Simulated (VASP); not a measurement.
# CrCuO4: structure and properties in VASP, part 4 of 10

Aim: relax CrCuO4 with PBEsol + D3(BJ) + U, compute its properties on that cell and hold them against experiment. Left out of this account: 1 further run (relaxation: it shows nothing beyond the runs told). The start is a computed cell from the Materials Project.

VASP 6.6.1; PBEsol with D3(BJ), DFT+U (Cr d 4 eV, Cu d 4 eV), spin-polarised from a ferromagnetic start; plane waves and PAW (Cr_pv, Cu, O).

Still holding for the runs below: The magnetic state follows from one typed start and may not be the lowest. Experiment finds antiferromagnetic order in this phase (below 8.2 K, arxiv:1106.0662), so this ferromagnetic run describes another state. The valence top and the conduction bottom belong to opposite spins.

So far, gap on the k-mesh (eV): step 3 (relaxing cell and atoms (PBEsol + D3(BJ) + U)) 1.09. The relaxed cell has a, b, c = 5.397, 8.623, 5.806 Å (conventional setting).

## Step 5: Single point with fields (PBEsol + D3(BJ) + U)

The relaxed cell gets a fresh self-consistent run, on a basis set for its own volume, to fix the density and to check the remaining stress.

INCAR

```
SYSTEM = CrCuO4
PREC = Accurate
ENCUT = 520
EDIFF = 1E-06
NELM = 100
ISMEAR = 0
SIGMA = 0.05
LREAL = .FALSE.
ALGO = Normal
GGA = PS
IVDW = 12
NBANDS = 70
ISPIN = 2
MAGMOM = 3 3 0.6 0.6 0 0 0 0 0 0 0 0
LDAU = .TRUE.
LDAUTYPE = 2
LDAUL = 2 2 -1
LDAUU = 4 4 0
LDAUJ = 0 0 0
LDAUPRINT = 1
LASPH = .TRUE.
LMAXMIX = 4
LORBIT = 11
LWAVE = .FALSE.
LCHARG = .TRUE.
ISIF = 2
LELF = .TRUE.
LVHAR = .TRUE.
```

POSCAR

```
CrCuO4
1.0
    2.6986580618     -4.3113553314      0.0000000000
    2.6986580618      4.3113553314      0.0000000000
    0.0000000000      0.0000000000      5.8064337581
Cr Cu O
2 2 8
Direct
    0.6313759221      0.3686240779      0.2500000000
    0.3686240779      0.6313759221      0.7500000000
    0.0000000000      0.0000000000      0.5000000000
    0.0000000000      0.0000000000      0.0000000000
    0.7446786813      0.7805762232      0.7500000000
    0.2553213187      0.2194237768      0.2500000000
    0.7805762232      0.7446786813      0.2500000000
    0.2194237768      0.2553213187      0.7500000000
    0.2615208620      0.7384791380      0.9737275210
    0.7384791380      0.2615208620      0.4737275210
    0.2615208620      0.7384791380      0.5262724790
    0.7384791380      0.2615208620      0.0262724790
```

KPOINTS

```
Automatic mesh
0
Gamma
5 5 4
0 0 0
```

PAW data sets: Cr_pv, Cu and O (PBE family, release 64).

The run is started by

```
$ mpirun -np 8 vasp_std
```

The program printed:

```text
[banner, memory and clock lines left out]
running    8 mpi-ranks, on    1 nodes
 distrk:  each k-point on    8 cores,    1 groups
 distr:  one band on    1 cores,    8 groups

 POSCAR found type information on POSCAR CrCuO
 POSCAR found :  3 types and      12 ions
 [... a notice as in an earlier step ...]

 [... a notice as in an earlier step ...]

 LDA part: xc-table for (Slater+PW92), standard interpolation
|                                                                             |
|           W    W    AA    RRRRR   N    N  II  N    N   GGGG   !!!           |
|           W    W   A  A   R    R  NN   N  II  NN   N  G    G  !!!           |
|           W    W  A    A  R    R  N N  N  II  N N  N  G       !!!           |
|           W WW W  AAAAAA  RRRRR   N  N N  II  N  N N  G  GGG   !            |
|           WW  WW  A    A  R   R   N   NN  II  N   NN  G    G                |
|           W    W  A    A  R    R  N    N  II  N    N   GGGG   !!!           |
|                                                                             |
|     The number of bands has been changed from the values supplied in        |
|     The orbitals not found in the WAVECAR file will be initialized with     |
|     random numbers, which is usually adequate. For correlated               |
|     calculations, however, you should redo the groundstate calculation.     |
|     I found NBANDS = 70. Now, NBANDS = 72.                                  |
|                                                                             |

 POSCAR, INCAR and KPOINTS ok, starting setup
 FFT: planning ... GRIDC
 FFT: planning ... GRID_SOFT
 FFT: planning ... GRID
 WAVECAR not read
 entering main loop
       N       E                     dE             d eps       ncg     rms          rms(c)
DAV:   1     0.128985089347E+04    0.12899E+04   -0.45070E+04  8200   0.165E+03
DAV:   2     0.121564753592E+03   -0.11683E+04   -0.10312E+04  8168   0.481E+02
DAV:   3    -0.865448299356E+02   -0.20811E+03   -0.19016E+03  8352   0.199E+02
DAV:   4    -0.995755302319E+02   -0.13031E+02   -0.12779E+02  9800   0.544E+01
DAV:   5    -0.100071443336E+03   -0.49591E+00   -0.49185E+00 10384   0.111E+01    0.747E+01
DAV:   6    -0.115263177784E+03   -0.15192E+02   -0.10790E+02 10760   0.130E+02    0.136E+03
DAV:   7    -0.114650887247E+03    0.61229E+00   -0.45576E+01  8896   0.260E+01    0.148E+03
DAV:   8    -0.112450285937E+03    0.22006E+01   -0.11004E+00 11008   0.452E+00    0.148E+03
DAV:   9    -0.134383733102E+03   -0.21933E+02   -0.42038E+00 11184   0.123E+01    0.150E+03
DAV:  10    -0.912392329706E+02    0.43145E+02   -0.66575E+01  9856   0.675E+01    0.824E+02
DAV:  11    -0.723268437890E+02    0.18912E+02   -0.16083E+01 10920   0.613E+01    0.105E+03
DAV:  12    -0.607240355991E+02    0.11603E+02   -0.10653E+01 11560   0.659E+01    0.122E+03
DAV:  13    -0.609455367662E+02   -0.22150E+00   -0.35605E+00 11616   0.322E+01    0.126E+03
DAV:  14    -0.599381154234E+02    0.10074E+01   -0.59161E+00 10976   0.201E+01    0.136E+03
DAV:  15    -0.576380997490E+02    0.23000E+01   -0.14538E+00 12400   0.148E+01    0.142E+03
DAV:  16    -0.602947137197E+02   -0.26566E+01   -0.14270E+00 11352   0.654E+00    0.144E+03
DAV:  17    -0.401519366991E+02    0.20143E+02   -0.55214E+00 11968   0.178E+01    0.158E+03
DAV:  18    -0.979085137266E+01    0.30361E+02   -0.11052E+01 11352   0.174E+01    0.166E+03
DAV:  19    -0.479098211195E+02   -0.38119E+02   -0.12171E+01 10968   0.191E+01    0.157E+03
DAV:  20    -0.432830763742E+02    0.46267E+01   -0.11740E+00  9696   0.561E+00    0.158E+03
DAV:  21    -0.525155883435E+02   -0.92325E+01   -0.15329E+00 10680   0.717E+00    0.156E+03
DAV:  22    -0.599743152251E+02   -0.74587E+01   -0.21745E+00 10768   0.812E+00    0.152E+03
DAV:  23    -0.582127065651E+02    0.17616E+01   -0.14619E+00 11912   0.150E+01    0.140E+03
DAV:  24    -0.593856516305E+02   -0.11729E+01   -0.41030E+00 11544   0.210E+01    0.153E+03
DAV:  25    -0.746883310843E+02   -0.15303E+02   -0.75504E+00 11608   0.285E+01    0.106E+03
DAV:  26    -0.772731861378E+02   -0.25849E+01   -0.58278E+00 10536   0.212E+01    0.455E+02
DAV:  27    -0.768795317929E+02    0.39365E+00   -0.10164E+00 10832   0.936E+00    0.225E+02
DAV:  28    -0.749145494575E+02    0.19650E+01   -0.16565E+00 11800   0.130E+01    0.159E+02
DAV:  29    -0.748104271130E+02    0.10412E+00   -0.12197E+00 10752   0.699E+00    0.121E+02
DAV:  30    -0.747384031796E+02    0.72024E-01   -0.12886E-01 10856   0.327E+00    0.994E+01
[...]
DAV:  40    -0.746781343471E+02    0.16308E-02   -0.22598E-03  9616   0.338E-01    0.267E+01
DAV:  41    -0.746717662675E+02    0.63681E-02   -0.17404E-03 10936   0.483E-01    0.149E+01
DAV:  42    -0.746694224836E+02    0.23438E-02   -0.19422E-03 10456   0.412E-01    0.717E+00
DAV:  43    -0.746692899024E+02    0.13258E-03   -0.10760E-03 11336   0.338E-01    0.410E+00
DAV:  44    -0.746696060192E+02   -0.31612E-03   -0.43202E-04 12808   0.264E-01    0.240E+00
DAV:  45    -0.746696520280E+02   -0.46009E-04   -0.17005E-04 10736   0.842E-02    0.157E+00
DAV:  46    -0.746696645125E+02   -0.12485E-04   -0.45564E-05 12168   0.715E-02    0.751E-01
DAV:  47    -0.746696597804E+02    0.47321E-05   -0.24956E-05 11440   0.370E-02    0.407E-01
DAV:  48    -0.746696578478E+02    0.19326E-05   -0.96200E-06 11272   0.331E-02    0.206E-01
DAV:  49    -0.746696552157E+02    0.26321E-05   -0.70004E-06 10624   0.233E-02    0.153E-01
DAV:  50    -0.746696533197E+02    0.18960E-05   -0.26973E-06  7976   0.205E-02    0.820E-02
DAV:  51    -0.746696539381E+02   -0.61841E-06   -0.32744E-06  6616   0.112E-02
   1 F= -.76631107E+02 E0= -.76631107E+02  d E =-.676366E-11  mag=    -2.0001
```

Run time: 7.2 min. Hardware: 8 MPI ranks of AMD EPYC 7R43, shared host; peak memory 1.5 GiB.

Parts of OUTCAR (step 5):

```text
 Found     27 irreducible k-points:

   k-points           NKPTS =     27   k-points in BZ     NKDIM =     27   number of bands    NBANDS=     72

   NELECT =      94.0000    total number of electrons

atom =   1  type =  1  l = 2

 onsite density matrix

spin component  1

  0.4447 -0.0000  0.0000 -0.0000  0.0000
 -0.0000  0.5791  0.0000  0.0000  0.0000
  0.0000  0.0000  0.4946 -0.0000 -0.0618
 -0.0000  0.0000 -0.0000  0.3735  0.0000
  0.0000  0.0000 -0.0618  0.0000  0.4094

spin component  2

  0.4645 -0.0000  0.0000 -0.0000  0.0000
 -0.0000  0.5779  0.0000 -0.0000 -0.0000
  0.0000  0.0000  0.4942  0.0000 -0.0606
 -0.0000 -0.0000  0.0000  0.3754  0.0000
  0.0000 -0.0000 -0.0606  0.0000  0.3959

 occupancies and eigenvectors

  o =  0.3670  v =  0.0000  0.0000  0.0000  0.0000  0.0000  0.0000  0.0000  0.4302  0.0000  0.9027      0.0000  0.0000  0.0000  0.0000  0.0000  0.0000  0.0000  0.0000  0.0000  0.0000
  o =  0.3735  v =  0.0000 -0.0000  0.0000 -1.0000  0.0000  0.0000  0.0000  0.0000  0.0000  0.0000      0.0000  0.0000  0.0000  0.0000  0.0000  0.0000  0.0000  0.0000  0.0000  0.0000
  o =  0.3754  v =  0.0000  0.0000  0.0000  0.0000  0.0000  0.0000 -0.0000  0.0000 -1.0000  0.0000      0.0000  0.0000  0.0000  0.0000  0.0000  0.0000  0.0000  0.0000  0.0000  0.0000
  o =  0.3770  v =  0.0000  0.0000 -0.4652 -0.0000 -0.8852  0.0000  0.0000  0.0000  0.0000  0.0000      0.0000  0.0000  0.0000  0.0000  0.0000  0.0000  0.0000  0.0000  0.0000  0.0000
  o =  0.4447  v =  1.0000  0.0000  0.0000  0.0000  0.0000  0.0000  0.0000  0.0000  0.0000  0.0000      0.0000  0.0000  0.0000  0.0000  0.0000  0.0000  0.0000  0.0000  0.0000  0.0000
  o =  0.4645  v =  0.0000  0.0000  0.0000  0.0000  0.0000  1.0000  0.0000  0.0000  0.0000  0.0000      0.0000  0.0000  0.0000  0.0000  0.0000  0.0000  0.0000  0.0000  0.0000  0.0000
  o =  0.5231  v =  0.0000  0.0000  0.0000  0.0000  0.0000  0.0000 -0.0000  0.9027  0.0000 -0.4302      0.0000  0.0000  0.0000  0.0000  0.0000  0.0000  0.0000  0.0000  0.0000  0.0000
  o =  0.5270  v =  0.0000 -0.0000 -0.8852  0.0000  0.4652  0.0000  0.0000  0.0000  0.0000  0.0000      0.0000  0.0000  0.0000  0.0000  0.0000  0.0000  0.0000  0.0000  0.0000  0.0000
  o =  0.5779  v =  0.0000  0.0000  0.0000  0.0000  0.0000  0.0000 -1.0000 -0.0000  0.0000  0.0000      0.0000  0.0000  0.0000  0.0000  0.0000  0.0000  0.0000  0.0000  0.0000  0.0000
  o =  0.5791  v =  0.0000 -1.0000  0.0000  0.0000 -0.0000  0.0000  0.0000  0.0000  0.0000  0.0000      0.0000  0.0000  0.0000  0.0000  0.0000  0.0000  0.0000  0.0000  0.0000  0.0000

atom =   2  type =  1  l = 2

 onsite density matrix

spin component  1

  0.4447 -0.0000  0.0000 -0.0000  0.0000
 -0.0000  0.5791  0.0000  0.0000 -0.0000
  0.0000  0.0000  0.4946  0.0000 -0.0618
 -0.0000  0.0000  0.0000  0.3735  0.0000
  0.0000 -0.0000 -0.0618  0.0000  0.4094

spin component  2

 occupancies and eigenvectors

  o =  0.3670  v =  0.0000  0.0000  0.0000  0.0000  0.0000  0.0000  0.0000  0.4302  0.0000  0.9027      0.0000  0.0000  0.0000  0.0000  0.0000  0.0000  0.0000  0.0000  0.0000  0.0000
  o =  0.3735  v =  0.0000 -0.0000 -0.0000 -1.0000 -0.0000  0.0000  0.0000  0.0000  0.0000  0.0000      0.0000  0.0000  0.0000  0.0000  0.0000  0.0000  0.0000  0.0000  0.0000  0.0000
  o =  0.3754  v =  0.0000  0.0000  0.0000  0.0000  0.0000  0.0000  0.0000  0.0000 -1.0000  0.0000      0.0000  0.0000  0.0000  0.0000  0.0000  0.0000  0.0000  0.0000  0.0000  0.0000
  o =  0.3770  v =  0.0000  0.0000 -0.4652  0.0000 -0.8852  0.0000  0.0000  0.0000  0.0000  0.0000      0.0000  0.0000  0.0000  0.0000  0.0000  0.0000  0.0000  0.0000  0.0000  0.0000
  o =  0.4447  v =  1.0000  0.0000  0.0000  0.0000  0.0000  0.0000  0.0000  0.0000  0.0000  0.0000      0.0000  0.0000  0.0000  0.0000  0.0000  0.0000  0.0000  0.0000  0.0000  0.0000
  o =  0.4645  v =  0.0000  0.0000  0.0000  0.0000  0.0000  1.0000  0.0000  0.0000  0.0000  0.0000      0.0000  0.0000  0.0000  0.0000  0.0000  0.0000  0.0000  0.0000  0.0000  0.0000
  o =  0.5231  v =  0.0000  0.0000  0.0000  0.0000  0.0000  0.0000  0.0000  0.9027  0.0000 -0.4302      0.0000  0.0000  0.0000  0.0000  0.0000  0.0000  0.0000  0.0000  0.0000  0.0000
  o =  0.5270  v =  0.0000  0.0000 -0.8852 -0.0000  0.4652  0.0000  0.0000  0.0000  0.0000  0.0000      0.0000  0.0000  0.0000  0.0000  0.0000  0.0000  0.0000  0.0000  0.0000  0.0000
  o =  0.5779  v =  0.0000  0.0000  0.0000  0.0000  0.0000  0.0000 -1.0000  0.0000 -0.0000  0.0000      0.0000  0.0000  0.0000  0.0000  0.0000  0.0000  0.0000  0.0000  0.0000  0.0000
  o =  0.5791  v =  0.0000 -1.0000 -0.0000  0.0000  0.0000  0.0000  0.0000  0.0000  0.0000  0.0000      0.0000  0.0000  0.0000  0.0000  0.0000  0.0000  0.0000  0.0000  0.0000  0.0000

atom =   3  type =  2  l = 2

 onsite density matrix

spin component  1

spin component  2

  0.9703  0.0000  0.0000  0.0057  0.0000
  0.0000  0.9696  0.0017  0.0000  0.0002
  0.0000  0.0017  0.9759  0.0000  0.0016
  0.0057  0.0000  0.0000  1.0122  0.0000
  0.0000  0.0002  0.0016  0.0000  0.9789

 occupancies and eigenvectors

  o =  0.3547  v = -0.1496  0.0000  0.0000 -0.9887  0.0000  0.0000  0.0000  0.0000  0.0000  0.0000      0.0000  0.0000  0.0000  0.0000  0.0000  0.0000  0.0000  0.0000  0.0000  0.0000
[...]
o =  0.9692  v =  0.0000  0.0000  0.0000  0.0000  0.0000  0.0000  0.9695  0.2445  0.0000 -0.0173      0.0000  0.0000  0.0000  0.0000  0.0000  0.0000  0.0000  0.0000  0.0000  0.0000
  o =  0.9696  v =  0.0000  0.0000  0.0000  0.0000  0.0000 -0.9913  0.0000  0.0000 -0.1316  0.0000      0.0000  0.0000  0.0000  0.0000  0.0000  0.0000  0.0000  0.0000  0.0000  0.0000
  o =  0.9729  v =  0.0000  0.1185 -0.8909  0.0000 -0.4384  0.0000  0.0000  0.0000  0.0000  0.0000      0.0000  0.0000  0.0000  0.0000  0.0000  0.0000  0.0000  0.0000  0.0000  0.0000
  o =  0.9747  v =  0.0000 -0.1317  0.4235  0.0000 -0.8963  0.0000  0.0000  0.0000  0.0000  0.0000      0.0000  0.0000  0.0000  0.0000  0.0000  0.0000  0.0000  0.0000  0.0000  0.0000
  o =  0.9755  v =  0.0000  0.0000  0.0000  0.0000  0.0000  0.0000 -0.2281  0.8745  0.0000 -0.4281      0.0000  0.0000  0.0000  0.0000  0.0000  0.0000  0.0000  0.0000  0.0000  0.0000
  o =  0.9797  v =  0.0000  0.0000  0.0000  0.0000  0.0000  0.0000  0.0896 -0.4190  0.0000 -0.9036      0.0000  0.0000  0.0000  0.0000  0.0000  0.0000  0.0000  0.0000  0.0000  0.0000
  o =  1.0130  v =  0.0000  0.0000  0.0000  0.0000  0.0000 -0.1316  0.0000  0.0000  0.9913  0.0000      0.0000  0.0000  0.0000  0.0000  0.0000  0.0000  0.0000  0.0000  0.0000  0.0000

 E-fermi :   2.5518

 spin component 1
 k-point     1 :       0.0000    0.0000    0.0000
  band No.  band energies     occupation
    ...
     42       0.6899      1.00000
     43       0.8142      1.00000
     44       1.3632      1.00000
     45       1.6196      1.00000
     46       1.7328      1.00000
     47       3.5001      0.00000
     48       3.5113      0.00000
     49       4.1194      0.00000
     50       4.8097      0.00000
     51       5.1205      0.00000
    ...

 k-point     2 :       0.2000    0.0000    0.0000
  band No.  band energies     occupation
    ...
     42       0.7070      1.00000
     43       0.8878      1.00000
     44       1.3965      1.00000
     45       1.4311      1.00000
     46       1.9138      1.00000
     47       3.5523      0.00000
     48       3.6994      0.00000
     49       4.3462      0.00000
     50       4.8456      0.00000
     51       4.9335      0.00000
    ...

 k-point     3 :       0.4000    0.0000    0.0000
  band No.  band energies     occupation
    ...
     42       0.9187      1.00000
     43       0.9433      1.00000
     44       0.9669      1.00000
     45       1.6194      1.00000
     46       2.1076      1.00000
     47       3.7756      0.00000
     48       4.0853      0.00000
     49       4.6396      0.00000
     50       4.6716      0.00000
     51       4.8634      0.00000
    ...

 k-point     4 :       0.2000    0.2000    0.0000
  band No.  band energies     occupation
    ...
     42       0.7288      1.00000
     43       0.8857      1.00000
     44       1.0017      1.00000
     45       1.6126      1.00000
     46       2.0607      1.00000
     47       3.7257      0.00000
     48       4.0783      0.00000
     49       4.6558      0.00000
     50       4.7300      0.00000
     51       4.8538      0.00000
    ...

 Edisp (eV)   -1.96145

  Total      -0.01094     0.02322     0.00423     0.00000    -0.00000     0.00000
  in kB      -0.12975     0.27535     0.05018     0.00000    -0.00000     0.00000
  external pressure =        0.07 kB  Pullay stress =        0.00 kB

 POSITION                                       TOTAL-FORCE (eV/Angst)
 -----------------------------------------------------------------------------------
      2.69866     -1.13282      1.45161         0.000000      0.000026     -0.000000
      2.69866      1.13282      4.35483         0.000000     -0.000026     -0.000000
      0.00000      0.00000      2.90322         0.000000     -0.000000     -0.000000
      0.00000      0.00000      0.00000        -0.000000     -0.000000     -0.000000
      4.11614      0.15477      4.35483        -0.004366     -0.003129     -0.000000
      1.28117     -0.15477      1.45161         0.004366      0.003129     -0.000000
      4.11614     -0.15477      1.45161        -0.004366      0.003129     -0.000000
      1.28117      0.15477      4.35483         0.004366     -0.003129     -0.000000
      2.69866      2.05634      5.65388         0.000000     -0.002979      0.007766
      2.69866     -2.05634      2.75067         0.000000      0.002979      0.007766
      2.69866      2.05634      3.05577         0.000000     -0.002979     -0.007766
      2.69866     -2.05634      0.15255         0.000000      0.002979     -0.007766
 -----------------------------------------------------------------------------------
    total drift:                                0.000000     -0.000000      0.000000

  FREE ENERGIE OF THE ION-ELECTRON SYSTEM (eV)
  ---------------------------------------------------
  free  energy   TOTEN  =       -76.6311068353 eV

  energy  without entropy=      -76.6311068353  energy(sigma->0) =      -76.63110684

 total charge
# of ion       s       p       d       tot
------------------------------------------
    1        0.544   6.719   4.545  11.807
    2        0.544   6.719   4.545  11.807
    3        0.348   0.408   9.120   9.877
    4        0.348   0.408   9.120   9.877
    5        1.566   3.437   0.000   5.003
    6        1.566   3.437   0.000   5.003
    7        1.566   3.437   0.000   5.003
    8        1.566   3.437   0.000   5.003
    9        1.604   3.338   0.000   4.942
   10        1.604   3.338   0.000   4.942
   11        1.604   3.338   0.000   4.942
   12        1.604   3.338   0.000   4.942
--------------------------------------------------
tot         14.464  41.352  27.330  83.146

 magnetization (x)
# of ion       s       p       d       tot
------------------------------------------
    1       -0.002  -0.006  -0.006  -0.015
    2       -0.002  -0.006  -0.006  -0.015
    3        0.002   0.001  -0.673  -0.670
    4        0.002   0.001  -0.673  -0.670
    5       -0.009  -0.093   0.000  -0.102
    6       -0.009  -0.093   0.000  -0.102
    7       -0.009  -0.093   0.000  -0.102
    8       -0.009  -0.093   0.000  -0.102
    9       -0.000  -0.035   0.000  -0.035
   10       -0.000  -0.035   0.000  -0.035
   11       -0.000  -0.035   0.000  -0.035
   12       -0.000  -0.035   0.000  -0.035
--------------------------------------------------
tot         -0.038  -0.520  -1.358  -1.916

[... 10 parts as in an earlier step ...]

[... 9 further parts left out ...]
```

With spin, VASP writes an ELF for each channel.

Numbers from this step:

```yaml
scf_cycles: 51
bands: 72
fermi_energy: 2.552 eV
pressure: 0.006526 GPa
moment_of_the_cell_from_the_last_line_of_the_log: -2.000 μB
gap_on_the_k_mesh: 1.088 eV
```

Spin moment in the PAW sphere by atom:

```tsv
atom	spin moment in the PAW sphere (μB)
Cr1	-0.015
Cr2	-0.015
Cu3	-0.670
Cu4	-0.670
O5	-0.102
O6	-0.102
O7	-0.102
O8	-0.102
O9	-0.035
O10	-0.035
O11	-0.035
O12	-0.035
```

Valence electrons inside each PAW sphere by angular momentum. Sphere charges, by row:

```tsv
atom	s (e)	p (e)	d (e)	tot (e)
Cr1	0.544	6.719	4.545	11.81
Cr2	0.544	6.719	4.545	11.81
Cu3	0.348	0.408	9.12	9.877
Cu4	0.348	0.408	9.12	9.877
O5	1.566	3.437	0	5.003
O6	1.566	3.437	0	5.003
O7	1.566	3.437	0	5.003
O8	1.566	3.437	0	5.003
O9	1.604	3.338	0	4.942
O10	1.604	3.338	0	4.942
O11	1.604	3.338	0	4.942
O12	1.604	3.338	0	4.942
```

Spin density in the bc plane of the conventional cell at fractional x = 0.000, with atoms of Cr and Cu and O within 0.2 Å of it.

Ten even steps from '0' (-1.2 e/Å³) to '9' (0.0 e/Å³), each cell a mean:
```
289999999999999999999995
899999999999999999999999
999999999999999999999999
999999999999999999999999
999999999999999999999999
999999999999999999999999
699999999999999999999998
089999999999999999999994
289999999999999999999995
899999999999999999999999
999999999999999999999999
999999999999999999999999
999999999999999999999999
999999999999999999999999
699999999999999999999997
089999999999999999999993
```
Columns run along b (8.6 Å), rows up along c (5.8 Å), edges of the conventional cell, whose origin can differ from the input's. Atoms in or near the plane, at fractional coordinates: Cr at (0.37, 0.25), Cr at (0.63, 0.75), Cu at (0.00, 0.50), Cu at (0.00, 0.00), O at (0.74, 0.97), O at (0.26, 0.47), O at (0.74, 0.53), O at (0.26, 0.03).

(Part 4 of 10 ends here.)

[Lines on the potential files, build, host, timing and source positions are cut from VASP's logs without a mark.]

[Logs are printed without paths, hosts, clocks, repeated set-up lines and the standing remarks that a program may print on its own settings, such as how far it seeks lower states.]

[Hosts, paths, dates, database ids (printed as entryN), source tags and the programs' standing remarks are cut or masked in the printed files.]

[A measured line is paired with the nearest computed mode of its activity, which favours agreement.]

[In band tables of VASP the shares of atoms and orbitals are scaled to a sum of 1 inside the atoms' spheres.]
